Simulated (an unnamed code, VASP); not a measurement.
## Cross-check of TaSe2 between VASP and the unnamed code

One calculation is typed for both programs; each brings its own data sets. How far apart do they land? The cell is taken from a series of runs on this material, whose earlier steps may have relaxed, scaled, displaced or heated it; both programs get it as it stands.

Program: the unnamed code. Level of theory: plane waves, with VASP 6.6.1 beside it; PBEsol. Results are calculated unless marked as measured.

### 1. The starting structure

Symmetry: P6_3/mmc, No. 194, hexagonal system. Conventional cell: a = 3.417 Å, b = 3.417 Å, c = 12.652 Å, α = 90.00°, β = 90.00°, γ = 120.00°. Ta has 6 Se at 2.58 Å nearest. Nearest to Se lie 3 Ta at 2.58 Å. Farther neighbours and most contacts between anions are not listed.

### 2. The unnamed code: relaxation of cell and atoms, PBEsol

The unnamed code runs on its default PAW (the set named soft_2) files.

The relaxed volume is the usual yardstick between codes: in a stiff, nearly cubic crystal its relative difference is about their pressure difference at one cell divided by the bulk modulus.

Input file input.yaml:

```yaml
crystal:
  lattice:
    - [3.4169628504, 0.0, 0.0]
    - [-1.7084814252, 2.9591766323, 0.0]
    - [0.0, 0.0, 12.6523235466]
  atoms:
    - { symbol: Ta, position: [0.0, 0.0, 0.25] }
    - { symbol: Ta, position: [0.0, 0.0, 0.75] }
    - { symbol: Se, position: [0.3333333333, 0.6666666667, 0.1180046768] }
    - { symbol: Se, position: [0.6666666667, 0.3333333333, 0.6180046768] }
    - { symbol: Se, position: [0.3333333333, 0.6666666667, 0.3819953232] }
    - { symbol: Se, position: [0.6666666667, 0.3333333333, 0.8819953232] }
kpoints:
  mp_grid: { grid: [15, 15, 4] }
hamiltonian:
  xc: pbesol
scf:
  occupations: { method: methfessel_paxton, width: 0.2 }
output:
  forces: true
  stress: true
  eigenvalues: true
relax:
  adjacent_minimum: "off"
  f_tol: 0.001
  max_steps: 60
  cell: { stress_tol: 0.01 }
```

The run is started by

```bash
dft run input.yaml --threads 16 --pin off --max-ram 61440MiB --backend cuda --events-out ev --progress --plain --runs-dir out --max-vram 78GiB
```

Numbers of over 12 decimals in the logs are rounded to 6 here.

What it wrote:

```text
Engine: dft, aarch64-unknown-linux-gnu
Pseudopotentials: kind: paw
Pseudopotential: Ta, paw, valence charge 13, recommended cutoff 420 eV (normal), Ta.paw
Pseudopotential: Se, paw, valence charge 16, recommended cutoff 420 eV (normal), Se.paw
Functional definition: PBEsol
  exchange = pbesol_x
  correlation = pbesol_c
device memory: the entry about to start is reckoned to put 7.2 GiB on a device that reports 144.3 GiB free (of which the cap on the GPU budget leaves the run 78.0 GiB)
GPU FFT provider: cuFFT
GPU libraries: cuBLAS 13.8.1, cuFFT 12.4.0, cuSOLVER 12.3.2
GPU matrix products: emulated (plane waves: as basis.precision tells), large ones in fixed point in workspaces of 1.00 GiB
Crystal: 6 atoms, lattice volume = 127.933 Å³
Basis set: ecut = 420 eV, 2467 PW (Γ), exchange–correlation on 48×48×180 points (8 copies of the dense FFT grid, shifted against one another)
[...]
k-points: 81 of 900
[...]
SCF converged after 6 iterations
[...]
atoms:
    - { symbol: Ta, position: [0, 0, 0.25] }
    - { symbol: Ta, position: [0, 0, 0.750000] }
    - { symbol: Se, position: [0.333333, 0.666667, 0.117954] }
    - { symbol: Se, position: [0.666667, 0.333333, 0.617954] }
    - { symbol: Se, position: [0.333333, 0.666667, 0.382046] }
    - { symbol: Se, position: [0.666667, 0.333333, 0.882046] }
```

The job ended after 4.8 s (1 × NVIDIA GB200 (shared by up to 2 runs) with 16 threads of Arm Neoverse V2, shared host; peak memory 1.1 GiB).

### 3. VASP: relaxation of cell and atoms, PBEsol

The same cell, functional, mesh and smearing now go to VASP, with its own data sets.

Lines of VASP's logs that name or quote its potential files are left out.

Input file INCAR:

```
SYSTEM = TaSe2
PREC = Accurate
ENCUT = 500
EDIFF = 1E-07
NELM = 120
ISMEAR = 1
SIGMA = 0.2
LREAL = .FALSE.
ALGO = Normal
GGA = PS
NBANDS = 29
LASPH = .TRUE.
LORBIT = 11
LWAVE = .FALSE.
LCHARG = .FALSE.
ISIF = 3
IBRION = 2
NSW = 80
EDIFFG = -0.005
GGA_COMPAT = .FALSE.
NELMIN = 4
KPAR = 2
```

Input file POSCAR:

```
TaSe2
1.0
    3.4169628504      0.0000000000      0.0000000000
   -1.7084814252      2.9591766323      0.0000000000
    0.0000000000      0.0000000000     12.6523235466
Ta Se
2 4
Direct
    0.0000000000      0.0000000000      0.2500000000
    0.0000000000      0.0000000000      0.7500000000
    0.3333333333      0.6666666667      0.1180046768
    0.6666666667      0.3333333333      0.6180046768
    0.3333333333      0.6666666667      0.3819953232
    0.6666666667      0.3333333333      0.8819953232
```

Input file KPOINTS:

```
Automatic mesh
0
Gamma
15 15 4
0 0 0
```

Potentials, in the order of the species: Ta_pv and Se (PBE family, release 64).

The run is started by

```bash
mpirun -np 2 vasp_std
```

What it wrote:

```text
[banner, memory and clock lines left out]
running    2 mpi-ranks, on    1 nodes
 distrk:  each k-point on    1 cores,    2 groups
 distr:  one band on    1 cores,    1 groups

 POSCAR found type information on POSCAR TaSe
 POSCAR found :  2 types and       6 ions
|                                                                             |
|               ----> ADVICE to this user running VASP <----                  |
|                                                                             |
|     You enforced a specific xc type in the INCAR file but a different       |
|     [... a line on the potential file left out ...]
|     I HOPE YOU KNOW WHAT YOU ARE DOING!                                     |
|                                                                             |

 LDA part: xc-table for (Slater+PW92), standard interpolation
 POSCAR, INCAR and KPOINTS ok, starting setup
 FFT: planning ... GRIDC
 FFT: planning ... GRID_SOFT
 FFT: planning ... GRID
 WAVECAR not read
 entering main loop
       N       E                     dE             d eps       ncg     rms          rms(c)
DAV:   1     0.339558186490E+03    0.33956E+03   -0.22680E+04  4914   0.142E+03
DAV:   2    -0.268023143642E+02   -0.36636E+03   -0.35677E+03  5797   0.338E+02
DAV:   3    -0.472150640035E+02   -0.20413E+02   -0.20061E+02  5857   0.726E+01
DAV:   4    -0.476416221609E+02   -0.42656E+00   -0.42376E+00  5863   0.103E+01
DAV:   5    -0.476500642474E+02   -0.84421E-02   -0.84331E-02  5893   0.133E+00    0.224E+01
DAV:   6    -0.458158780342E+02    0.18342E+01   -0.84230E+00  5577   0.147E+01    0.105E+01
DAV:   7    -0.455957740788E+02    0.22010E+00   -0.25710E+00  5675   0.656E+00    0.392E+00
DAV:   8    -0.455054117523E+02    0.90362E-01   -0.39155E-01  5981   0.343E+00    0.682E-01
DAV:   9    -0.455045037799E+02    0.90797E-03   -0.28206E-02  5953   0.812E-01    0.291E-01
DAV:  10    -0.455036556784E+02    0.84810E-03   -0.11024E-02  6071   0.582E-01    0.126E-01
DAV:  11    -0.455035377224E+02    0.11796E-03   -0.18916E-03  5873   0.227E-01    0.707E-02
DAV:  12    -0.455035280818E+02    0.96406E-05   -0.13118E-04  6062   0.704E-02    0.192E-02
DAV:  13    -0.455035341170E+02   -0.60352E-05   -0.93952E-06  5592   0.181E-02    0.345E-03
DAV:  14    -0.455035341271E+02   -0.10120E-07   -0.80967E-07  5899   0.346E-03
   1 F= -.45503534E+02 E0= -.45500679E+02  d E =-.455035E+02
 curvature:   0.00 expect dE= 0.000E+00 dE for cont linesearch  0.000E+00
 trial: gam= 0.00000 g(F)=  0.448E-03 g(S)=  0.130E-02 ort = 0.000E+00 (trialstep = 0.100E+01)
 search vector abs. value=  0.175E-02
 bond charge predicted
       N       E                     dE             d eps       ncg     rms          rms(c)
DAV:   1    -0.455084536584E+02   -0.49195E-02   -0.19253E-01  4976   0.335E+00    0.658E-01
DAV:   2    -0.455041452661E+02    0.43084E-02   -0.10946E-02  5147   0.688E-01    0.266E-01
DAV:   3    -0.455029415335E+02    0.12037E-02   -0.33565E-03  5497   0.291E-01    0.756E-02
DAV:   4    -0.455028260548E+02    0.11548E-03   -0.46341E-04  5580   0.125E-01    0.364E-02
DAV:   5    -0.455028186547E+02    0.74001E-05   -0.51933E-05  5964   0.401E-02    0.264E-02
DAV:   6    -0.455028161071E+02    0.25477E-05   -0.12854E-05  5978   0.161E-02    0.757E-03
DAV:   7    -0.455028157730E+02    0.33412E-06   -0.50165E-06  5996   0.136E-02    0.342E-03
DAV:   8    -0.455028157946E+02   -0.21607E-07   -0.28134E-07  4435   0.314E-03
   2 F= -.45502816E+02 E0= -.45499899E+02  d E =0.718333E-03
 trial-energy change:    0.000718  1 .order    0.000702   -0.001752    0.003156
 step:   0.3524(harm=  0.3569)  dis= 0.00082  next Energy=   -45.503842 (dE=-0.308E-03)
 bond charge predicted
       N       E                     dE             d eps       ncg     rms          rms(c)
DAV:   1    -0.455061793397E+02   -0.33636E-02   -0.80533E-02  4901   0.216E+00    0.427E-01
DAV:   2    -0.455043793616E+02    0.18000E-02   -0.45574E-03  5052   0.444E-01    0.173E-01
DAV:   3    -0.455038795496E+02    0.49981E-03   -0.13838E-03  5176   0.189E-01    0.484E-02
DAV:   4    -0.455038376435E+02    0.41906E-04   -0.18529E-04  5499   0.795E-02    0.239E-02
DAV:   5    -0.455038382933E+02   -0.64975E-06   -0.21987E-05  6072   0.260E-02    0.172E-02
DAV:   6    -0.455038406579E+02   -0.23646E-05   -0.59120E-06  5987   0.107E-02    0.489E-03
DAV:   7    -0.455038402898E+02    0.36811E-06   -0.22908E-06  6019   0.906E-03    0.213E-03
DAV:   8    -0.455038401916E+02    0.98234E-07   -0.12105E-07  3480   0.211E-03
   3 F= -.45503840E+02 E0= -.45500962E+02  d E =-.306064E-03
 curvature:  -0.18 expect dE=-0.912E-06 dE for cont linesearch -0.488E-07
 trial: gam=-0.00958 g(F)=  0.400E-05 g(S)=  0.111E-05 ort = 0.219E-04 (trialstep = 0.870E+00)
 search vector abs. value=  0.485E-05
 reached required accuracy - stopping structural energy minimisation
```

Hardware: 2 MPI ranks of Intel Xeon Platinum 8559C (Emerald Rapids), shared host.

From OUTCAR (step 3):

```text
ion  position               nearest neighbor table
   1  0.000  0.000  0.250-   3 2.58   5 2.58   3 2.58   5 2.58   3 2.58   5 2.58
   2  0.000  0.000  0.750-   4 2.58   6 2.58   4 2.58   6 2.58   4 2.58   6 2.58
   3  0.333  0.667  0.118-   1 2.58   1 2.58   1 2.58
   4  0.667  0.333  0.618-   2 2.58   2 2.58   2 2.58
   5  0.333  0.667  0.382-   1 2.58   1 2.58   1 2.58
   6  0.667  0.333  0.882-   2 2.58   2 2.58   2 2.58

  LATTYP: Found a hexagonal cell.
 ALAT       =     3.4169628504
 C/A-ratio  =     3.7027980989

 Subroutine GETGRP returns: Found 24 space group operations
 (whereof 12 operations were pure point group operations)

The static configuration has the point symmetry D_3d.
 The point group associated with its full space group is D_6h.

 Found     81 irreducible k-points:

   k-points           NKPTS =     81   k-points in BZ     NKDIM =     81   number of bands    NBANDS=     29

   dimension x,y,z NGX =    28 NGY =   28 NGZ =   96
   dimension x,y,z NGXF=    56 NGYF=   56 NGZF=  192

   ENCUT  =  500.0 eV  36.75 Ry    6.06 a.u.   6.23  6.23 23.07*2*pi/ulx,y,z

   NELECT =      46.0000    total number of electrons

 k-points in reciprocal lattice and weights: Automatic mesh
   0.00000000  0.00000000  0.00000000       0.001
   0.06666667  0.00000000  0.00000000       0.007
   0.13333333  0.00000000  0.00000000       0.007
   0.20000000  0.00000000  0.00000000       0.007
   0.26666667  0.00000000  0.00000000       0.007
   0.33333333 -0.00000000  0.00000000       0.007
   0.40000000  0.00000000  0.00000000       0.007
   0.46666667  0.00000000  0.00000000       0.007
   0.06666667  0.06666667  0.00000000       0.007
[...]
0.33333333  0.26666667  0.50000000       0.013
   0.33333333  0.33333333  0.50000000       0.002

 average (electrostatic) potential at core
       1 -38.3843       2 -38.3843       3 -53.5544       4 -53.5544       5 -53.5544
       6 -53.5544

 E-fermi :   4.1958

 k-point     1 :       0.0000    0.0000    0.0000
  band No.  band energies     occupation
    ...
     18       3.3314      2.00000
     19       3.3314      2.00000
     20       3.3800      2.00000
     21       3.3800      2.00000
     22       4.1518      1.36243
     23       4.3999     -0.05424
     24       5.5182     -0.00000
     25       7.3311     -0.00000
     26       7.3311     -0.00000
     27       7.4801     -0.00000
    ...

 k-point     2 :       0.0667    0.0000    0.0000
  band No.  band energies     occupation
    ...
     18       3.0894      2.00000
     19       3.2053      2.00000
     20       3.2804      2.00000
     21       3.2997      2.00000
     22       4.1725      1.19505
     23       4.4002     -0.05459
     24       5.3672     -0.00000
     25       7.3005     -0.00000
     26       7.3012     -0.00000
     27       7.3898     -0.00000
    ...

 k-point     3 :       0.1333    0.0000    0.0000
  band No.  band energies     occupation
    ...
     18       2.5669      2.00000
     19       2.9026      2.00000
     20       3.0145      2.00000
     21       3.0147      2.00000
     22       4.0906      1.76781
     23       4.3566      0.01787
     24       4.9759     -0.00000
     25       6.8076     -0.00000
     26       7.1951     -0.00000
     27       7.2031     -0.00000
    ...

  Total        0.0016192      0.0016192     -0.0115143      0.0000000      0.0000000     -0.0000000
  in kB        0.0202390      0.0202390     -0.1439195      0.0000000      0.0000000     -0.0000000
  external PRESSURE =      -0.0344805 kB  Pullay stress =       0.0000000 kB

  energy-cutoff  :      500.00
  volume of cell :      128.18
      direct lattice vectors                 reciprocal lattice vectors
     3.418950188  0.000000000  0.000000000     0.292487443  0.168867704  0.000000000
    -1.709475094  2.960897718 -0.000000000     0.000000000  0.337735408  0.000000000
     0.000000000  0.000000000 12.662325228    -0.000000000  0.000000000  0.078974437

 POSITION                                       TOTAL-FORCE (eV/Angst)
 -----------------------------------------------------------------------------------
      0.00000      0.00000      3.16558        -0.000000     -0.000000     -0.000000
      0.00000      0.00000      9.49674        -0.000000     -0.000000     -0.000000
     -0.00000      1.97393      1.49339         0.000000      0.000000     -0.004555
      1.70948      0.98697      7.82455        -0.000000     -0.000000     -0.004555
     -0.00000      1.97393      4.83777         0.000000      0.000000      0.004555
      1.70948      0.98697     11.16894        -0.000000     -0.000000      0.004555
 -----------------------------------------------------------------------------------
    total drift:                               -0.000000      0.000000      0.000000

  FREE ENERGIE OF THE ION-ELECTRON SYSTEM (eV)
  ---------------------------------------------------
  free  energy   TOTEN  =       -45.5038401916 eV

  energy  without entropy=      -45.4952062378  energy(sigma->0) =      -45.50096221

 reached required accuracy - stopping structural energy minimisation

 total charge
# of ion       s       p       d       tot
------------------------------------------
    1        0.290   6.185   2.330   8.804
    2        0.290   6.185   2.330   8.804
    3        1.471   2.360   0.057   3.889
    4        1.471   2.360   0.057   3.889
    5        1.471   2.360   0.057   3.889
    6        1.471   2.360   0.057   3.889
--------------------------------------------------
tot          6.463  21.811   4.888  33.162

[... 3 further parts left out ...]
```

The run keeps the 24 symmetry operations of its start, so it cannot find a distortion of lower symmetry.

### 4. Differences

Known differences besides the potentials themselves: the data sets hold 90 valence electrons in the unnamed code (on its default PAW (the set named soft_2) files) and 46 in VASP; the cutoff is 420 eV in the unnamed code and 500 eV in VASP; the unnamed code makes its cores anew for this functional, VASP keeps those of its PBE data sets. Total energies have different zeros and are not compared.

Both answers:

| quantity | unnamed code | VASP | difference |
| --- | --- | --- | --- |
| volume (Å³) | 127.88 | 128.18 | -0.24 % |
| edge a after relaxation, in the typed setting (Å) | 3.417 | 3.419 | -0.07 % |
| edge c after relaxation, in the typed setting (Å) | 12.649 | 12.662 | -0.11 % |

### 5. Outcome

```yaml
difference_in_volume_relaxation_of_cell_and_atoms_pbesol: -0.24 %
```

In words: The difference in volume is -0.24 % (relaxation of cell and atoms, PBEsol), within the 1.2 % picked in this series as the mark of a large difference, as far as the stopping tolerances let one tell. The data sets hold unlike numbers of valence electrons (90 in the unnamed code and 46 in VASP), so part of the differences may come from the potentials. Such differences can come from data sets, numerical settings and the points named under the comparisons, not from the functional's error against experiment.

[Lines on the potential files, build, host, timing and source positions are cut from VASP's logs without a mark.]

[Logs are printed without paths, hosts, clocks, repeated set-up lines and the standing remarks that a program may print on its own settings, such as how far it seeks lower states.]

[Hosts, paths, dates, database ids (printed as entryN), source tags and the programs' standing remarks are cut or masked in the printed files.]

[VASP runs that did not converge can be left out without a line of their own.]
